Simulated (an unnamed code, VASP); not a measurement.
# Cross-check of Cu2O (Cuprite) between VASP and the unnamed code

One calculation is typed for both programs; each brings its own data sets and cutoff. How far apart do they land?

Main program and level: unnamed code; plane waves, with VASP 6.6.1 beside it; relaxation of cell and atoms at PBEsol and relaxation of cell and atoms at r2SCAN.

The database entry behind the starting cell differs from later determinations by our own check (0.1 to 0.3 % short, probably kX units), so it need not match the best structure at ambient conditions.

## 1. The structure

Symmetry: Pn-3m, No. 224, cubic system. Conventional cell: a = 4.260 Å, b = 4.260 Å, c = 4.260 Å, α = 90.00°, β = 90.00°, γ = 90.00°. Nearest to Cu lie 2 O at 1.84 Å. Nearest to O lie 4 Cu at 1.84 Å. Farther neighbours and most contacts between anions are not listed.

Structure file:

```
Cu O
1.0
     4.26000    0.00000    0.00000
     0.00000    4.26000    0.00000
     0.00000    0.00000    4.26000
Cu O
4 2
Direct
  0.25000 0.25000 0.25000
  0.25000 0.75000 0.75000
  0.75000 0.75000 0.25000
  0.75000 0.25000 0.75000
  0.00000 0.00000 0.00000
  0.50000 0.50000 0.50000
```

## 2. VASP: relaxation of cell and atoms, PBEsol

The relaxed volume is the usual yardstick between codes: its relative difference is about their pressure difference at one cell divided by the bulk modulus.

Lines of VASP's logs that name or quote its potential files are left out.

INCAR

```
SYSTEM = Cu2O
PREC = Accurate
ENCUT = 560
EDIFF = 1E-06
NELM = 100
ISMEAR = -1
SIGMA = 0.05
LREAL = .FALSE.
ALGO = Normal
GGA = PS
NBANDS = 34
LASPH = .TRUE.
LORBIT = 11
LWAVE = .FALSE.
LCHARG = .FALSE.
KPAR = 4
IBRION = 2
NSW = 60
ISIF = 3
EDIFFG = -0.01
```

POSCAR

```
Cu2O
1.0
    4.2600000000      0.0000000000      0.0000000000
    0.0000000000      4.2600000000      0.0000000000
    0.0000000000      0.0000000000      4.2600000000
Cu O
4 2
Direct
    0.2500000000      0.2500000000      0.2500000000
    0.2500000000      0.7500000000      0.7500000000
    0.7500000000      0.7500000000      0.2500000000
    0.7500000000      0.2500000000      0.7500000000
    0.0000000000      0.0000000000      0.0000000000
    0.5000000000      0.5000000000      0.5000000000
```

KPOINTS

```
Automatic mesh
0
Gamma
5 5 5
0 0 0
```

Potentials, in the order of the species: Cu and O (PBE family, release 64).

Command:

```sh
mpirun -np 4 vasp_std
```

Numbers of over 12 decimals in the logs are rounded to 6 here.

Log:

```text
[banner, memory and clock lines left out]
running    4 mpi-ranks, on    1 nodes
 distrk:  each k-point on    1 cores,    4 groups
 distr:  one band on    1 cores,    1 groups

 POSCAR found type information on POSCAR CuO
 POSCAR found :  2 types and       6 ions
|                                                                             |
|               ----> ADVICE to this user running VASP <----                  |
|                                                                             |
|     You enforced a specific xc type in the INCAR file but a different       |
|     [... a line on the potential file left out ...]
|     I HOPE YOU KNOW WHAT YOU ARE DOING!                                     |
|                                                                             |

 LDA part: xc-table for (Slater+PW92), standard interpolation
 POSCAR, INCAR and KPOINTS ok, starting setup
 FFT: planning ... GRIDC
 FFT: planning ... GRID_SOFT
 FFT: planning ... GRID
 WAVECAR not read
 entering main loop
       N       E                     dE             d eps       ncg     rms          rms(c)
DAV:   1     0.539920320355E+03    0.53992E+03   -0.26763E+04   680   0.277E+03
DAV:   2     0.612256671793E+02   -0.47869E+03   -0.46458E+03   680   0.487E+02
DAV:   3    -0.296051746425E+02   -0.90831E+02   -0.87291E+02   968   0.233E+02
DAV:   4    -0.361417916650E+02   -0.65366E+01   -0.64500E+01  1056   0.685E+01
DAV:   5    -0.362357182841E+02   -0.93927E-01   -0.93084E-01   978   0.966E+00    0.193E+01
DAV:   6    -0.339010421371E+02    0.23347E+01   -0.70532E+01   866   0.160E+02    0.135E+01
DAV:   7    -0.298826648427E+02    0.40184E+01   -0.16684E+01   870   0.102E+02    0.328E+00
DAV:   8    -0.299956239619E+02   -0.11296E+00   -0.22204E+00   928   0.979E+00    0.157E+00
DAV:   9    -0.299691359222E+02    0.26488E-01   -0.13996E-01   970   0.496E+00    0.887E-01
DAV:  10    -0.299567905531E+02    0.12345E-01   -0.71194E-02   956   0.495E+00    0.280E-01
DAV:  11    -0.299554367384E+02    0.13538E-02   -0.72900E-03  1070   0.111E+00    0.540E-02
DAV:  12    -0.299554180619E+02    0.18676E-04   -0.74198E-04   864   0.282E-01    0.312E-02
DAV:  13    -0.299554159263E+02    0.21356E-05   -0.21491E-04   912   0.227E-01    0.148E-02
DAV:  14    -0.299554125299E+02    0.33964E-05   -0.21838E-05   884   0.102E-01    0.436E-03
DAV:  15    -0.299554122843E+02    0.24569E-06   -0.74148E-07   426   0.170E-02
   1 F= -.29955412E+02 E0= -.29955337E+02  d E =-.299554E+02
 curvature:   0.00 expect dE= 0.000E+00 dE for cont linesearch  0.000E+00
 trial: gam= 0.00000 g(F)=  0.711E-56 g(S)=  0.330E-01 ort = 0.000E+00 (trialstep = 0.100E+01)
 search vector abs. value=  0.330E-01
 bond charge predicted
       N       E                     dE             d eps       ncg     rms          rms(c)
DAV:   1    -0.308567733750E+02   -0.90136E+00   -0.13560E+01   800   0.601E+01    0.789E+00
DAV:   2    -0.303806057423E+02    0.47617E+00   -0.92296E+00   796   0.576E+01    0.382E+00
DAV:   3    -0.299844571553E+02    0.39615E+00   -0.18157E+00   778   0.306E+01    0.111E+00
DAV:   4    -0.299724620608E+02    0.11995E-01   -0.61961E-02  1004   0.237E+00    0.675E-01
DAV:   5    -0.299687346825E+02    0.37274E-02   -0.38617E-02  1128   0.351E+00    0.470E-01
DAV:   6    -0.299641583054E+02    0.45764E-02   -0.15206E-02  1050   0.189E+00    0.102E-01
DAV:   7    -0.299641794804E+02   -0.21175E-04   -0.22383E-03   936   0.310E-01    0.226E-02
DAV:   8    -0.299641784514E+02    0.10291E-05   -0.10815E-04   970   0.729E-02    0.128E-02
DAV:   9    -0.299641750334E+02    0.34180E-05   -0.11526E-05   784   0.382E-02    0.280E-03
DAV:  10    -0.299641750947E+02   -0.61373E-07   -0.18396E-06   500   0.110E-02
   2 F= -.29964175E+02 E0= -.29964133E+02  d E =-.876281E-02
 trial-energy change:   -0.008763  1 .order   -0.009052   -0.033008    0.014904
 step:   0.6811(harm=  0.6889)  dis= 0.00000  next Energy=   -29.966561 (dE=-0.111E-01)
 bond charge predicted
       N       E                     dE             d eps       ncg     rms          rms(c)
DAV:   1    -0.300547884776E+02   -0.90613E-01   -0.13984E+00   788   0.200E+01    0.241E+00
DAV:   2    -0.299993268224E+02    0.55462E-01   -0.82458E-01   798   0.171E+01    0.106E+00
DAV:   3    -0.299695289779E+02    0.29798E-01   -0.15651E-01   834   0.856E+00    0.407E-01
DAV:   4    -0.299675479435E+02    0.19810E-02   -0.32991E-03   978   0.102E+00    0.214E-01
DAV:   5    -0.299667852099E+02    0.76273E-03   -0.16509E-03  1168   0.794E-01    0.801E-02
DAV:   6    -0.299666607694E+02    0.12444E-03   -0.58139E-04  1034   0.301E-01    0.141E-02
DAV:   7    -0.299666647511E+02   -0.39817E-05   -0.57590E-05   788   0.494E-02    0.637E-03
DAV:   8    -0.299666656295E+02   -0.87838E-06   -0.19018E-06   500   0.159E-02
   3 F= -.29966666E+02 E0= -.29966615E+02  d E =-.112533E-01
 curvature:  -0.34 expect dE=-0.242E-05 dE for cont linesearch -0.242E-05
 trial: gam= 0.00000 g(F)=  0.205E-55 g(S)=  0.702E-05 ort =-0.482E-03 (trialstep = 0.936E+00)
 search vector abs. value=  0.702E-05
 reached required accuracy - stopping structural energy minimisation
```

Parts of OUTCAR (step 2):

```text
ion  position               nearest neighbor table
   1  0.250  0.250  0.250-   5 1.84   6 1.84
   2  0.250  0.750  0.750-   5 1.84   6 1.84
   3  0.750  0.750  0.250-   5 1.84   6 1.84
   4  0.750  0.250  0.750-   5 1.84   6 1.84
   5  0.000  0.000  0.000-   1 1.84   2 1.84   3 1.84   4 1.84
   6  0.500  0.500  0.500-   1 1.84   2 1.84   3 1.84   4 1.84

  LATTYP: Found a simple cubic cell.
 ALAT       =     4.2600000000

 Subroutine GETGRP returns: Found 48 space group operations
 (whereof 24 operations were pure point group operations)

The static configuration has the point symmetry T_d .
 The point group associated with its full space group is O_h .

 Found     10 irreducible k-points:

   k-points           NKPTS =     10   k-points in BZ     NKDIM =     10   number of bands    NBANDS=     34

   dimension x,y,z NGX =    36 NGY =   36 NGZ =   36
   dimension x,y,z NGXF=    72 NGYF=   72 NGZF=   72

   ENCUT  =  560.0 eV  41.16 Ry    6.42 a.u.   8.22  8.22  8.22*2*pi/ulx,y,z

   NELECT =      56.0000    total number of electrons

 k-points in reciprocal lattice and weights: Automatic mesh
   0.00000000  0.00000000  0.00000000       0.008
   0.20000000  0.00000000  0.00000000       0.048
   0.40000000  0.00000000  0.00000000       0.048
   0.20000000  0.20000000  0.00000000       0.096
   0.40000000  0.20000000  0.00000000       0.192
   0.40000000  0.40000000  0.00000000       0.096
   0.20000000  0.20000000  0.20000000       0.064
   0.40000000  0.20000000  0.20000000       0.192
   0.40000000  0.40000000  0.20000000       0.192
   0.40000000  0.40000000  0.40000000       0.064

 average (electrostatic) potential at core
       1 -65.7631       2 -65.7631       3 -65.7631       4 -65.7631       5 -71.8850
       6 -71.8850

 E-fermi :   5.1414

 k-point     1 :       0.0000    0.0000    0.0000
  band No.  band energies     occupation
    ...
     24       3.2149      2.00000
     25       3.2149      2.00000
     26       4.8273      1.99627
     27       4.8273      1.99627
     28       4.8273      1.99627
     29       5.3763      0.01805
     30       5.9407      0.00000
     31       5.9407      0.00000
     32      12.8462      0.00000
     33      12.8462      0.00000
    ...

 k-point     2 :       0.2000    0.0000    0.0000
  band No.  band energies     occupation
    ...
     24       3.1912      2.00000
     25       3.1912      2.00000
     26       3.6959      2.00000
     27       4.7260      1.99951
     28       4.7260      1.99951
     29       5.7234      0.00002
     30       6.5726      0.00000
     31       7.1400      0.00000
     32      12.2674      0.00000
     33      12.4082      0.00000
    ...

 k-point     3 :       0.4000    0.0000    0.0000
  band No.  band energies     occupation
    ...
     24       3.1019      2.00000
     25       3.5079      2.00000
     26       3.5079      2.00000
     27       4.4802      2.00000
     28       4.4802      2.00000
     29       6.6127      0.00000
     30       7.4900      0.00000
     31       8.0590      0.00000
     32      10.0566      0.00000
     33      12.3637      0.00000
    ...

  Total        0.0170652      0.0170652      0.0170652     -0.0000000      0.0000000      0.0000000
  in kB        0.3605503      0.3605503      0.3605503     -0.0000000      0.0000000      0.0000000
  external PRESSURE =       0.3605503 kB  Pullay stress =       0.0000000 kB

  energy-cutoff  :      560.00
  volume of cell :       75.83
      direct lattice vectors                 reciprocal lattice vectors
     4.232711160  0.000000000 -0.000000000     0.236255195 -0.000000000 -0.000000000
     0.000000000  4.232711160  0.000000000    -0.000000000  0.236255195 -0.000000000
     0.000000000  0.000000000  4.232711160     0.000000000 -0.000000000  0.236255195

 POSITION                                       TOTAL-FORCE (eV/Angst)
 -----------------------------------------------------------------------------------
      1.05818      1.05818      1.05818         0.000000     -0.000000     -0.000000
      1.05818      3.17453      3.17453        -0.000000     -0.000000      0.000000
      3.17453      3.17453      1.05818        -0.000000      0.000000      0.000000
      3.17453      1.05818      3.17453         0.000000      0.000000     -0.000000
      0.00000      0.00000      0.00000        -0.000000      0.000000      0.000000
      2.11636      2.11636      2.11636        -0.000000      0.000000      0.000000
 -----------------------------------------------------------------------------------
    total drift:                                0.000000      0.000000      0.000000

  FREE ENERGIE OF THE ION-ELECTRON SYSTEM (eV)
  ---------------------------------------------------
  free  energy   TOTEN  =       -29.9666656295 eV

  energy  without entropy=      -29.9665644854  energy(sigma->0) =      -29.96661506

 reached required accuracy - stopping structural energy minimisation

 total charge
# of ion       s       p       d       tot
------------------------------------------
    1        0.435   0.344   9.223  10.003
    2        0.435   0.344   9.223  10.003
    3        0.435   0.344   9.223  10.003
    4        0.435   0.344   9.223  10.003
    5        1.536   3.478   0.000   5.014
    6        1.536   3.478   0.000   5.014
--------------------------------------------------
tot          4.813   8.333  36.894  50.039

[... 3 further parts left out ...]
```

CONTCAR:

```
Cu2O
   1.00000000000000
     4.2327111601925553    0.0000000000000000   -0.0000000000000000
     0.0000000000000000    4.2327111601925553    0.0000000000000000
     0.0000000000000000    0.0000000000000000    4.2327111601925553
  Cu              O
     4     2
Direct
     0.2500000000000000    0.2500000000000000    0.2500000000000000
     0.2500000000000000    0.7500000000000000    0.7500000000000000
     0.7500000000000000    0.7500000000000000    0.2500000000000000
     0.7500000000000000    0.2500000000000000    0.7500000000000000
     0.0000000000000000    0.0000000000000000    0.0000000000000000
     0.5000000000000000    0.5000000000000000    0.5000000000000000
```

This run has no spin polarisation, although Cu can carry a moment.

[end of part 1 of 2]

[Lines on the potential files, build, host, timing and source positions are cut from VASP's logs without a mark.]

[Logs are printed without paths, hosts, clocks, repeated set-up lines and the standing remarks that a program may print on its own settings, such as how far it seeks lower states.]

[Hosts, paths, dates, database ids (printed as entryN), source tags and the programs' standing remarks are cut or masked in the printed files.]
